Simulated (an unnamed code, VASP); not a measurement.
# CrTe: VASP beside the unnamed code, part 2 of 2

Aim: how closely do two programs agree when they are given the same cell, functional and k mesh?  The cell comes out of the VASP series on this material, whose earlier steps may have relaxed, scaled or displaced it; both programs get it as it stands.

VASP 6.6.1 and the unnamed code.

So far: Set-up; VASP: relaxation of cell and atoms, PBEsol.

In doubt: warnings of the run leave room for a lower electronic state (step 3), so energies may not be the lowest and differences between runs may mislead.

## Step 3: unnamed code: relaxation of cell and atoms, PBEsol

Level of this step: the unnamed code beside VASP: Kohn-Sham DFT, plane waves, PBEsol (unnamed code).

The unnamed code runs on its default PAW (the set named soft_2) files.

The same cell, functional, mesh and smearing now go to the unnamed code, which takes its cutoff from its data sets.

Contents of input.yaml:

```yaml
crystal:
  lattice:
    - [4.028473127, 0.0, 0.0]
    - [-2.0142365635, 3.4887600664, 0.0]
    - [0.0, 0.0, 5.9243313818]
  atoms:
    - { symbol: Te, position: [0.6666666667, 0.3333333333, 0.75] }
    - { symbol: Te, position: [0.3333333333, 0.6666666667, 0.25] }
    - { symbol: Cr, position: [0.0, 0.0, 0.5], spin: 3.0 }
    - { symbol: Cr, position: [0.0, 0.0, 0.0], spin: 3.0 }
hamiltonian:
  xc: pbesol
  pseudopotentials: { kind: paw }
magnetization:
  spin_polarized: true
kpoints:
  mp_grid: { grid: [10, 10, 6] }
scf:
  occupations: { method: gaussian, width: 0.05 }
relax:
  f_tol: 0.01
  max_steps: 60
  cell: { stress_tol: 0.05 }
output:
  forces: true
  stress: true
  write_density: true
  write_potential: true
  elf: true
  volumetric_format: npy
```

Launch:

```bash
> dft run input.yaml --threads 4 --pin off --max-ram 9216MiB --backend cpu --events-out ev --progress --plain --runs-dir out
```

Numbers of over 12 decimals in the logs are rounded to 6 here.

What it wrote:

```text
Engine: dft, aarch64-unknown-linux-gnu
Pseudopotentials: kind: paw
Pseudopotential: Te, paw, valence charge 16, recommended cutoff 420 eV (normal), Te.paw
Pseudopotential: Cr, paw, valence charge 14, recommended cutoff 420 eV (normal), Cr.paw
Functional definition: PBEsol
  exchange = pbesol_x
  correlation = pbesol_c
Crystal: 4 atoms, lattice volume = 83.263 Å³
Basis set: ecut = 420 eV, 1627 PW (Γ), exchange–correlation on 54×54×80 points (8 copies of the dense FFT grid, shifted against one another)
Bands: 40, of which v1, the nominal top of the filled ones, is band 30 counted from 1 (29 counted from 0)
Symmetry: 24 space group operations
Space group: P63/mmc (ITA 194), of the structure as read, at distance tolerance 4.4e-5 Å
Magnetic group: BNS 194.263 (UNI 1493), of the structure as read, at distance tolerance 4.4e-5 Å
k-points: 56 of 600
Non-local potential: Te, projectors of the file, l = 0: 2, l = 1: 2, l = 2: 2, l = 3: 2
Non-local potential: Cr, projectors of the file, l = 0: 3, l = 1: 2, l = 2: 3, l = 3: 1
PAW form: soft (Blöchl's): semilocal exchange-correlation on the pseudo side does not see the compensation charge
PAW frozen core: Te, regenerated for the run's functional, and the local potential with it (the file was generated under x = pbe(κ = 0.804, μ = 0.219515), c = pbe(β = 0.066725))
PAW frozen core: Cr, regenerated for the run's functional, and the local potential with it (the file was generated under x = pbe(κ = 0.804, μ = 0.219515), c = pbe(β = 0.066725))
PAW one-centre angular grid: Te, 590 points (default); XC on 64 Gauss nodes
PAW one-centre angular grid: Cr, 590 points (default); XC on 64 Gauss nodes
Initial density: superposition of atomic densities (chi_scale 0.1, normalization cell)
Starting moments: Σ|m| = 6 μB on 2 of 4 sites
Initial wavefunctions: pseudopotential atomic-orbital guess
Functional: x = pbesol(κ = 0.804, μ = 0.123457), c = pbesol(β = 0.046)
SCF iter   1: F=—  HF=-20502.313528 eV  |F-HF|=—  |Δ(HF+E_count)|=         —  Δρ=4.22e-2 (↑4.22e-2 ↓4.10e-2)  dr2=5.56e0  dr2_m=8.02e-2  M=5.828 μB ∫|m|=6.009 μB  β_m=0.30  ethr=3.10e-3  ⟨swp⟩=6.6  Hψ=17524  notcnv=0
Mixer restart at iter 1: flushing history
preconditioner: auto → Kerker (q_TF=auto, 2.583 Å⁻¹)  [metal: Δε(μ)=0.017 eV  Ē_g=7.620 eV  σ=0.050 eV  W_gap=0.19  n_scr=22 (ndim 8)  ℏωp=19.9 eV  f_vac=0.000  D(μ)=2.64/eV (n_scr^D=22)]
spin=Collinear: Kerker preconditioning applied to the charge; magnetization (m = ρ↑ − ρ↓) channel mixes plain (no charge-response kernel on spin).
SCF iter   2: F=—  HF=-20501.346693 eV  |F-HF|=—  |Δ(HF+E_count)|=   9.67e-1  Δρ=2.75e-2 (↑1.55e-2 ↓2.75e-2)  dr2=1.29e0  dr2_m=1.14e-1  M=5.957 μB ∫|m|=6.187 μB  β_m=0.42  ethr=3.10e-3  ⟨swp⟩=2.6  Hψ=7407  notcnv=0  defer=318
SCF iter   3: F=—  HF=-20501.038301 eV  |F-HF|=—  |Δ(HF+E_count)|=   3.08e-1  Δρ=1.40e-2 (↑1.39e-2 ↓1.40e-2)  dr2=1.16e-1  dr2_m=1.12e-1  M=6.123 μB ∫|m|=6.420 μB  β_m=0.71  ethr=2.15e-3  ⟨swp⟩=2.0  Hψ=5812  notcnv=0  defer=318
SCF iter   4: F=—  HF=-20501.178484 eV  |F-HF|=—  |Δ(HF+E_count)|=         —  Δρ=1.86e-2 (↑1.86e-2 ↓1.01e-2)  dr2=7.11e-2  dr2_m=1.55e-1  M=6.725 μB ∫|m|=7.142 μB  β_m=0.71  ethr=1.93e-4  ⟨swp⟩=2.2  Hψ=9290  notcnv=0  defer=304
Mixer restart at iter 4: flushing history
SCF iter   5: F=—  HF=-20501.147627 eV  |F-HF|=—  |Δ(HF+E_count)|=   3.09e-2  Δρ=3.40e-3 (↑2.06e-3 ↓3.40e-3)  dr2=4.48e-3  dr2_m=4.13e-3  M=6.697 μB ∫|m|=7.114 μB  β_m=0.74  ethr=1.18e-4  ⟨swp⟩=2.4  Hψ=8653  notcnv=0  defer=304
SCF iter   6: F=—  HF=-20501.147451 eV  |F-HF|=—  |Δ(HF+E_count)|=   1.76e-4  Δρ=3.83e-3 (↑3.83e-3 ↓1.34e-3)  dr2=6.63e-3  dr2_m=4.79e-3  M=6.747 μB ∫|m|=7.183 μB  β_m=0.72  ethr=7.46e-6  ⟨swp⟩=2.0  Hψ=8906  notcnv=0  defer=303
SCF iter   7: F=—  HF=-20501.144613 eV  |F-HF|=—  |Δ(HF+E_count)|=   2.84e-3  Δρ=5.95e-4 (↑5.95e-4 ↓2.92e-4)  dr2=5.59e-4  dr2_m=3.94e-5  M=6.735 μB ∫|m|=7.169 μB  β_m=0.86  ethr=7.46e-6  ⟨swp⟩=2.1  Hψ=8581  notcnv=0  defer=301
SCF iter   8: F=—  HF=-20501.144906 eV  |F-HF|=—  |Δ(HF+E_count)|=   2.93e-4  Δρ=1.35e-4 (↑1.22e-4 ↓1.35e-4)  dr2=9.14e-5  dr2_m=2.02e-7  M=6.739 μB ∫|m|=7.175 μB  β_m=0.93  ethr=9.31e-7  ⟨swp⟩=2.1  Hψ=5853  notcnv=0  defer=297
SCF iter   9: F=—  HF=-20501.144896 eV  |F-HF|=—  |Δ(HF+E_count)|=   9.83e-6  Δρ=7.95e-5 (↑7.95e-5 ↓4.57e-5)  dr2=1.52e-5  dr2_m=3.17e-7  M=6.741 μB ∫|m|=7.177 μB  β_m=0.96  ethr=1.52e-7  ⟨swp⟩=2.0  Hψ=5745  notcnv=0  defer=297
SCF iter  10: F=—  HF=-20501.144901 eV  |F-HF|=—  |Δ(HF+E_count)|=   4.71e-6  Δρ=3.66e-5 (↑3.66e-5 ↓2.33e-5)  dr2=4.41e-6  dr2_m=4.53e-8  M=6.740 μB ∫|m|=7.177 μB  β_m=0.94  ethr=2.53e-8  ⟨swp⟩=2.2  Hψ=5368  notcnv=0  defer=295
SCF iter  11: F=—  HF=-20501.144901 eV  |F-HF|=—  |Δ(HF+E_count)|=   3.06e-7  Δρ=1.90e-5 (↑1.90e-5 ↓7.93e-6)  dr2=8.25e-7  dr2_m=3.49e-8  M=6.740 μB ∫|m|=7.176 μB  β_m=0.97  ethr=7.35e-9  ⟨swp⟩=2.0  Hψ=5517  notcnv=0  defer=295
SCF iter  12: F=—  HF=-20501.144901 eV  |F-HF|=—  |Δ(HF+E_count)|=   2.71e-8  Δρ=3.76e-6 (↑3.76e-6 ↓1.63e-6)  dr2=2.56e-8  dr2_m=2.06e-9  M=6.740 μB ∫|m|=7.176 μB  β_m=0.98  ethr=1.38e-9  ⟨swp⟩=1.8  Hψ=5247  notcnv=0  defer=295
SCF iter  13: F=-20501.144901 eV  HF=-20501.144901 eV  |F-HF|=7.20e-9  |Δ(HF+E_count)|=  5.31e-10  Δρ=1.69e-6 (↑1.69e-6 ↓9.00e-7)  dr2=7.96e-9  dr2_m=1.31e-10  M=6.740 μB ∫|m|=7.176 μB  ethr=4.27e-11  ⟨swp⟩=5.5  Hψ=22076  notcnv=0
SCF 1 converged in 13 iterations: F = -20501.144901 eV  dr2 = 7.96e-9
  greatest PAW one-centre occupation: 1.000 electrons in one spin orbital (limit 2), on the Cr atom at site 2 (counted from 0), in its partial waves of l = 0
relax step   1: F+E_penalty+E_count = -20501.14490125 eV  Δ(F+E_penalty+E_count) = +0.000e0 eV  max|allowed force component| = 1.619e-17 eV/Å  Δτ_max = 0.0000 Å  P = +0.129 GPa  Ω = 83.263 Å³  (13 SCF iters, dr2 threshold 1.00e-7 eV, accepted)
[...]
relax step   2: F+E_penalty+E_count = -20501.14493878 eV  Δ(F+E_penalty+E_count) = -3.753e-5 eV  max|allowed force component| = 5.204e-18 eV/Å  Δτ_max = 0.0000 Å  P = -0.052 GPa  Ω = 83.496 Å³  energy of the carried Pulay correction = -6.564e-5 eV  (7 SCF iters, dr2 threshold 7.37e-8 eV, accepted)
[...]
relax step   3: F+E_penalty+E_count = -20501.14496953 eV  Δ(F+E_penalty+E_count) = -3.075e-5 eV  max|allowed force component| = 1.388e-17 eV/Å  Δτ_max = 0.0000 Å  P = -0.003 GPa  Ω = 83.428 Å³  energy of the carried Pulay correction = -4.658e-5 eV  (7 SCF iters, dr2 threshold 7.22e-9 eV, accepted)
[...]
relax step   4: F+E_penalty+E_count = -20501.14501542 eV  Δ(F+E_penalty+E_count) = -4.589e-5 eV  max|allowed force component| = 1.590e-17 eV/Å  Δτ_max = 0.0000 Å  P = -0.002 GPa  Ω = 83.428 Å³  stress off target by 6.73e-3 GPa  SCF on the basis re-selected at this cell (its energy is not comparable with the rows above)  (6 SCF iters)
basis re-selected at this cell: Δ(F+E_penalty+E_count) = -4.589e-5 eV, ΔP = +0.001 GPa vs the last step (what re-selecting the basis moved, of the pressure what is left beyond the Pulay correction that the steps carried, after the strain that the cell walked since its last selection, with what the two solves' SCF thresholds leave and, on support functions, any second-order correction that the steps lacked; it is no m [...]
WARN: an SCF from antiferromagnetic starting moments (0.00, 0.00, -3.21, 3.21 Bohr magnetons, atom by atom) was not made, by what the run has read of turns of its moments that order reads lower: the deck asks for what bars it, or types moments that do (magnetization.spin_polarized, in the input reference, names some of the keys), or the run goes by scf.lower_state_search: light, the default, which as a rule tries one only behind a close that has lost an order of both signs, or on which an open d or half-filled 4f shell of a PAW file has lost a moment that was set nearer to Hund's than to what is left; [rest of the remark cut]
SCF converged after 6 iterations
Magnetization: 6.7482 μB (33.3741 up, 26.6259 down)
Absolute magnetization: 7.1952 μB (∫|ρ↑−ρ↓|, with the PAW one-centre terms)
Spin contamination: 0.1518 ħ² per cell (⟨S²⟩ above its minimum at these occupations)
Per-site moments (μB) at R_I (Å): [(-0.079573, 1.138281), (-0.079573, 1.138281), (3.161866, 1.138281), (3.161866, 1.138281)]
Free energy (F): -20501.145015 eV
Harris-Foulkes:  -20501.145015 eV  (|F-HF|=1.46e-11)
Internal energy: -20501.139916 eV  (E = F + TS)
E sigma→0 (E₀):  -20501.142466 eV
Entropy (-TS):   -0.005100 eV (-1.275 meV/atom)
Fermi energy:    13.559343 eV
--- Per-component energies (eV) ---
  E_band       = -841.455332
  E_kinetic    = 1051.811114
  E_local      = -5212.145088  (includes V_loc(G=0)·N_el)
  E_nonlocal   = -442.122211
  E_hartree    = 2788.853253
  E_xc         = -522.876933
  E_vxc        = -562.140449  (∫ρ·V_xc dr)
  E_paw        = -11515.035196  (= ΣΔE_a)
  E_vpaw       = -1254.565356  (= ΣTr[D̂ρ^β])
  E_aug_tail   = 0.000367  (compensation charges beyond the density's cutoff)
  E_ewald      = -6650.694852
  E_core_change = 1.069629  (= ΣΔE_core)
  E_smearing   = -0.005100  (= −TS)
  E_closure    = 0.000000  (closes the sum)
  Σ components = -20501.145015   (vs F -20501.145015, Δ=0.00e0)
--- Forces (eV/Å), atoms counted from 1 ---
  atom   1  Te     0.00000000     0.00000000     0.00000000
  atom   2  Te    -0.00000000    -0.00000000    -0.00000000
  atom   3  Cr     0.00000000    -0.00000000     0.00000000
  atom   4  Cr     0.00000000     0.00000000     0.00000000
  max |Σ_I F_I| component: 4.63e-18 eV/Å
--- Stress (GPa, compression-positive) ---
       -0.000172       0.000000       0.000000
       -0.000000      -0.000172       0.000000
        0.000000       0.000000      -0.006728
  P = ⅓ Tr σ = -0.0024 GPa (-0.024 kbar)
--- Band table (eV; the first three rows and the last of 112) ---
  k-point 0 ↑: bands = [... 26 lower, 11.5917, 11.5917, 12.3052, 12.3052, 12.5454, 12.5454, 13.5233, 13.8613, ... 6 higher]
  k-point 1 ↑: bands = [... 26 lower, 11.2960, 11.2960, 12.1627, 12.1627, 12.9327, 13.0959, 13.0959, 13.5442, ... 6 higher]
  k-point 2 ↑: bands = [... 26 lower, 11.4570, 11.4570, 11.9490, 11.9490, 12.2147, 12.9313, 13.8896, 13.8896, ... 6 higher]
  k-point 55 ↓: bands = [... 26 lower, 14.2971, 14.2971, 14.5685, 14.5685, 15.1120, 15.1120, 15.4540, 15.4540, ... 6 higher]
--- Relaxed structure (3 steps of the walk, 3 accepted, 1 SCFs on fresh bases) ---
  F+E_penalty+E_count = -20501.14501542 eV   max|allowed force component| = 1.590e-17 eV/Å   (the final SCF, on the basis selected at the relaxed cell)
  cell:  # Å, volume = 83.4279 Å³
    - [4.034025, 0, 0]
    - [-2.017012, 3.493568, 0]
    - [0, 0, 5.919750]
  atoms:
    - { symbol: Te, position: [0.666667, 0.333333, 0.75] }
    - { symbol: Te, position: [0.333333, 0.666667, 0.25] }
    - { symbol: Cr, position: [0, 0, 0.5] }
    - { symbol: Cr, position: [0, 0, 0] }
```

Wall time 40 s (4 threads of Arm Neoverse N1, shared host); peak memory 0.6 GiB.

## Step 4: Differences

Known differences besides the PAW data sets themselves: both relaxations stop at a tolerance, which leaves soft axes loose, and VASP keeps its plane-wave basis; the data sets hold 60 valence electrons in the unnamed code (default PAW (the set named soft_2) files) and 36 in VASP; the cutoff is 420 eV in the unnamed code and 450 eV in VASP; the unnamed code makes its cores anew for this functional, VASP keeps those of its PBE data sets; the unnamed code adds a Pulay correction to the stress that steers its cell, VASP none; site moments are counted in spheres of each program's own size. Total energies have different zeros and are not compared.

Compared:

```
                                         quantity  unnamed  VASP  difference
                                      volume (Å³)   83.43  83.21     +0.26 %
edge a after relaxation, in the typed setting (Å)   4.034  4.033     +0.02 %
edge c after relaxation, in the typed setting (Å)   5.920  5.907     +0.21 %
                                total moment (μB)    6.75   6.73       +0.02
                               moment on Cr4 (μB)    3.16   3.19       -0.03
                               moment on Cr3 (μB)    3.16   3.19       -0.03
                               moment on Te2 (μB)   -0.08  -0.10       +0.02
                               moment on Te1 (μB)   -0.08  -0.10       +0.02
```

The walks stopped with 0.00 GPa left in the unnamed code and -0.01 GPa in VASP; each walk ends within a tolerance, so the volume difference is uncertain by about these residues over the bulk modulus, most in soft cells.

## Step 5: VASP: single point, HSE06

A single point gives forces, pressure and levels at one fixed geometry, so differences don't come from the geometry; what else differs is listed under the comparison. The cell compared in this pair holds 85.25 Å³, against 83.26 Å³ for the pair before.

Contents of INCAR:

```
SYSTEM = CrTe
PREC = Accurate
ENCUT = 400
EDIFF = 1E-07
NELM = 200
ISMEAR = 0
SIGMA = 0.05
LREAL = .FALSE.
ALGO = Normal
LHFCALC = .TRUE.
AEXX = 0.25
GGA = PE
HFSCREEN = 0.2
LASPH = .TRUE.
NBANDS = 31
ISPIN = 2
MAGMOM = 0 0 3.6 3.6
LMAXMIX = 4
PRECFOCK = Fast
LORBIT = 11
LWAVE = .FALSE.
LCHARG = .FALSE.
KPAR = 8
```

Contents of POSCAR:

```
CrTe
1.0
    3.9810000000      0.0000000000      0.0000000000
   -1.9905000000      3.4476471325      0.0000000000
    0.0000000000      0.0000000000      6.2110000000
Te Cr
2 2
Direct
    0.6666666667      0.3333333333      0.7500000000
    0.3333333333      0.6666666667      0.2500000000
    0.0000000000      0.0000000000      0.5000000000
    0.0000000000      0.0000000000      0.0000000000
```

Contents of KPOINTS:

```
Automatic mesh
0
Gamma
7 7 4
0 0 0
```

PAW data sets: Te and Cr_pv (PBE family, release 64).

Launch:

```bash
> mpirun -np 8 vasp_std
```

What it wrote:

```text
[banner, memory and clock lines left out]
running    8 mpi-ranks, on    1 nodes
[...]
[... a notice as in an earlier step ...]

 LDA part: xc-table for (Slater+PW92), standard interpolation
 found WAVECAR, reading the header
 POSCAR, INCAR and KPOINTS ok, starting setup
[...]
reading WAVECAR
 the WAVECAR file was read successfully
 initial charge from wavefunction
 entering main loop
       N       E                     dE             d eps       ncg     rms          rms(c)
DAV:   1    -0.350646146486E+02   -0.35065E+02   -0.27195E+00  3498   0.105E+01    0.167E+01
DAV:   2    -0.353003383082E+02   -0.23572E+00   -0.26228E-01  3640   0.333E+00    0.108E+01
DAV:   3    -0.353092905152E+02   -0.89522E-02   -0.70089E-02  3590   0.219E+00    0.663E+00
DAV:   4    -0.353115135786E+02   -0.22231E-02   -0.67112E-03  3626   0.403E-01    0.401E+00
[...]
DAV:  14    -0.353117419856E+02   -0.16710E-06   -0.45240E-08  2425   0.142E-03    0.254E-02
DAV:  15    -0.353117421127E+02   -0.12714E-06   -0.17516E-08  2041   0.880E-04    0.152E-02
DAV:  16    -0.353117421783E+02   -0.65604E-07   -0.80381E-09  2041   0.706E-04
   1 F= -.35311742E+02 E0= -.35311314E+02  d E =-.855917E-03  mag=     7.9998
```

From OUTCAR (step 5):

```text
 POSITION                                       TOTAL-FORCE (eV/Angst)
 -----------------------------------------------------------------------------------
      1.99050      1.14922      4.65825        -0.000000      0.000000      0.000000
     -0.00000      2.29843      1.55275         0.000000     -0.000000      0.000000
      0.00000      0.00000      3.10550        -0.000000      0.000000     -0.000000
      0.00000      0.00000      0.00000        -0.000000      0.000000     -0.000000
 -----------------------------------------------------------------------------------
    total drift:                                0.000000      0.000000     -0.000000

  FREE ENERGIE OF THE ION-ELECTRON SYSTEM (eV)
  ---------------------------------------------------
  free  energy   TOTEN  =       -35.3117421783 eV

  energy  without entropy=      -35.3108862611  energy(sigma->0) =      -35.31131422

 magnetization (x)
# of ion       s       p       d       tot
------------------------------------------
    1        0.004  -0.232   0.029  -0.199
    2        0.004  -0.232   0.029  -0.199
    3        0.048   0.040   3.783   3.872
    4        0.048   0.040   3.783   3.872
--------------------------------------------------
tot          0.105  -0.384   7.624   7.345

[... 3 further parts left out ...]
[key lines of the parts left out:]
E-fermi :   8.7397
```

The k-mesh is coarse for a metal.

## Step 6: unnamed code: single point, HSE06

The same cell, functional, mesh and smearing now go to the unnamed code, which takes its cutoff from its data sets.

Contents of input.yaml:

```yaml
crystal:
  lattice:
    - [3.981, 0.0, 0.0]
    - [-1.9905, 3.4476471325, 0.0]
    - [0.0, 0.0, 6.211]
  atoms:
    - { symbol: Te, position: [0.6666666667, 0.3333333333, 0.75] }
    - { symbol: Te, position: [0.3333333333, 0.6666666667, 0.25] }
    - { symbol: Cr, position: [0.0, 0.0, 0.5], spin: 3.6 }
    - { symbol: Cr, position: [0.0, 0.0, 0.0], spin: 3.6 }
hamiltonian:
  xc: { exchange: pbe, correlation: pbe, exx: { coeff: 0.25, omega: 0.2 } }
  pseudopotentials: { kind: paw }
magnetization:
  spin_polarized: true
kpoints:
  mp_grid: { grid: [7, 7, 4] }
scf:
  occupations: { method: gaussian, width: 0.05 }
  n_extra_bands: 10
output:
  forces: true
  stress: true
  eigenvalues: true
```

Launch:

```bash
> dft run input.yaml --threads 4 --pin off --max-ram 9216MiB --backend cpu --events-out ev --progress --plain --runs-dir out
```

What it wrote:

```text
Warning: the band count 40 (scf.n_extra_bands) hosts the net moment |M| = 7.2000 μB (N_el = 60) but caps the reachable moment at 2·n_bands − N_el = 20.0000 μB, below the 41 bands that the automatic rule leaves for it — a moment growing past the seed, or the majority channel's smearing tail, pins there with fewer empty majority states than that count leaves; raise or omit scf.n_extra_bands unless the cap is intended
[...]
k-point 0 ↑: bands = [... 26 lower, 9.9451, 9.9451, 11.0369, 11.0369, 11.7384, 12.0107, 12.0107, 12.8363, ... 6 higher]
  k-point 1 ↑: bands = [... 26 lower, 9.7179, 9.7179, 10.4466, 10.4466, 11.3793, 11.6997, 12.9704, 12.9704, ... 6 higher]
  k-point 2 ↑: bands = [... 26 lower, 9.9992, 9.9992, 9.9992, 9.9992, 10.9023, 10.9023, 14.2374, 14.2374, ... 6 higher]
  k-point 23 ↓: bands = [... 26 lower, 15.5518, 15.5518, 16.4058, 16.4058, 17.1608, 17.1608, 17.4909, 17.4909, ... 6 higher]
[key lines of the parts left out:]
Magnetization: 8.0000 μB (34.0000 up, 26.0000 down)
Free energy (F): -20723.769000 eV
Fermi energy:    13.295635 eV
P = ⅓ Tr σ = 8.6574 GPa (86.574 kbar)
```

Run time: 3.4 min. Hardware: 4 threads; peak memory 3.2 GiB.

The run ends at a pressure of 8.66 GPa.

## Step 7: Side by side

What differs besides the data sets and the points named for the pairs above, as far as they apply: exact exchange at q = 0 is treated differently, which shows on coarse meshes; VASP keeps PBE cores, the unnamed code makes them for the functional; the cutoff is 420 eV in the unnamed code and 400 eV in VASP; VASP takes a coarser grid for exact exchange (PRECFOCK = Fast). Total energies have different zeros and are not compared.

The two programs side by side:

```
          quantity  unnamed  VASP  difference
 total moment (μB)    8.00   8.00        0.00
moment on Cr4 (μB)    3.83   3.87       -0.04
moment on Cr3 (μB)    3.83   3.87       -0.04
moment on Te2 (μB)   -0.16  -0.20       +0.04
moment on Te1 (μB)   -0.16  -0.20       +0.04
```

## Step 8: Outcome

```
difference in volume (relaxation of cell and atoms, PBEsol) : 0.26 %
difference in moment on Cr4 (single point, HSE06)           : -0.045 μB
```

The difference in volume is 0.26 % (relaxation of cell and atoms, PBEsol), within the 1.2 % picked in this series as the mark of a large difference, as far as the stopping tolerances let one tell. How closely two codes agree says nothing of how well the functional describes the real material.

[Lines on the potential files, build, host, timing and source positions are cut from VASP's logs without a mark.]

[Logs are printed without paths, hosts, clocks, repeated set-up lines and the standing remarks that a program may print on its own settings, such as how far it seeks lower states.]

[Hosts, paths, dates, database ids (printed as entryN), source tags and the programs' standing remarks are cut or masked in the printed files.]
